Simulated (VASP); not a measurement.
Set up this calculation in VASP 6.6.1, as the native input.

- Task: single point
- Functional: PBE
- Potentials or basis: VASP PAW PBE potentials, release 64 (Hf_pv, F, Rb_sv)
- Cutoff: 520 eV
- k mesh: 3 × 3 × 2
- Occupations: fermi-dirac, width 0.05 eV
- Spin: no spin polarisation
- Dipole correction: no
- Further INCAR settings: LREAL = Auto; ALGO = Fast; EDIFF = 1e-06; NBANDS = 80

The structure of Rb4Hf2F11 (a cell with a defect) lies in POSCAR:

```
Rb4Hf2F11
1.0
    6.1065786400     -0.0000002100      0.0000000000
   -3.0532890000      5.2884524200      0.0000000000
    0.0000000000      0.0000000000      9.5869500000
Hf F Rb
2 11 4
Direct
   -0.0095090842     -0.0049074852      0.0028733852
    0.0029531073      0.0012757987      0.5009740324
    0.1793334493      0.8583261562      0.1072233609
    0.1794109799      0.3206176218      0.1073151524
    0.6604524141      0.8303176033      0.1095211720
    0.8469786007      0.1595081341      0.3813033342
    0.3238471284      0.1615569169      0.3868836283
    0.8466255935      0.6872604477      0.3811500008
    0.1599467691      0.8371367807      0.6135517553
    0.1604386848      0.3223024239      0.6136330115
    0.6817002514      0.8407599785      0.6134633017
    0.8333463800      0.1607873358      0.8905220117
   -0.1669162455     -0.3277862591      0.8905757306
    0.3351005374      0.6673737022      0.3489773077
    0.6678834867      0.3337738529      0.1549489671
    0.3263844129      0.6629949161      0.8492432943
    0.6673356461      0.3334635542      0.6546019328
```

These files were run (other wordings do the same):

INCAR

```
SYSTEM = Rb4Hf2F11
PREC = Accurate ; ENCUT = 520
EDIFF = 1E-6 ; ISMEAR = -1
SIGMA = 0.05 ; LREAL = Auto
LASPH = .TRUE. ; NELM = 60
ALGO = Fast ; ISIF = 2
LWAVE = .FALSE. ; LCHARG = .FALSE.
GGA = PE ; NBANDS = 80
```

KPOINTS

```
regular mesh
0
G
  3 3 2
  0 0 0
```

Potentials or basis: VASP PAW PBE potentials, release 64 (Hf_pv, F, Rb_sv).

Run with:

```bash
$ cat potpaw_PBE.64/Hf_pv/POTCAR potpaw_PBE.64/F/POTCAR potpaw_PBE.64/Rb_sv/POTCAR > POTCAR
$ mpirun -np 1 vasp_std > vasp.out
```

Results of the run:

```json
{
  "Pressure": "1.3 GPa",
  "Largest force": "0.197 eV/Å",
  "Band gap on the k mesh": "none (metal or under the smearing width)"
}
```

Caveat: the k mesh is coarse (spacing up to 0.40 Å⁻¹), so the values aren't converged; an odd number of electrons without spin polarisation forces a metal; a magnetic or distorted state may lie lower.

Run time: 19 min on 1 thread of Intel(R) Xeon(R) Platinum 8175M CPU @ 2.50GHz (Skylake/Cascade Lake), on a shared host, peak memory 0.49 GiB.
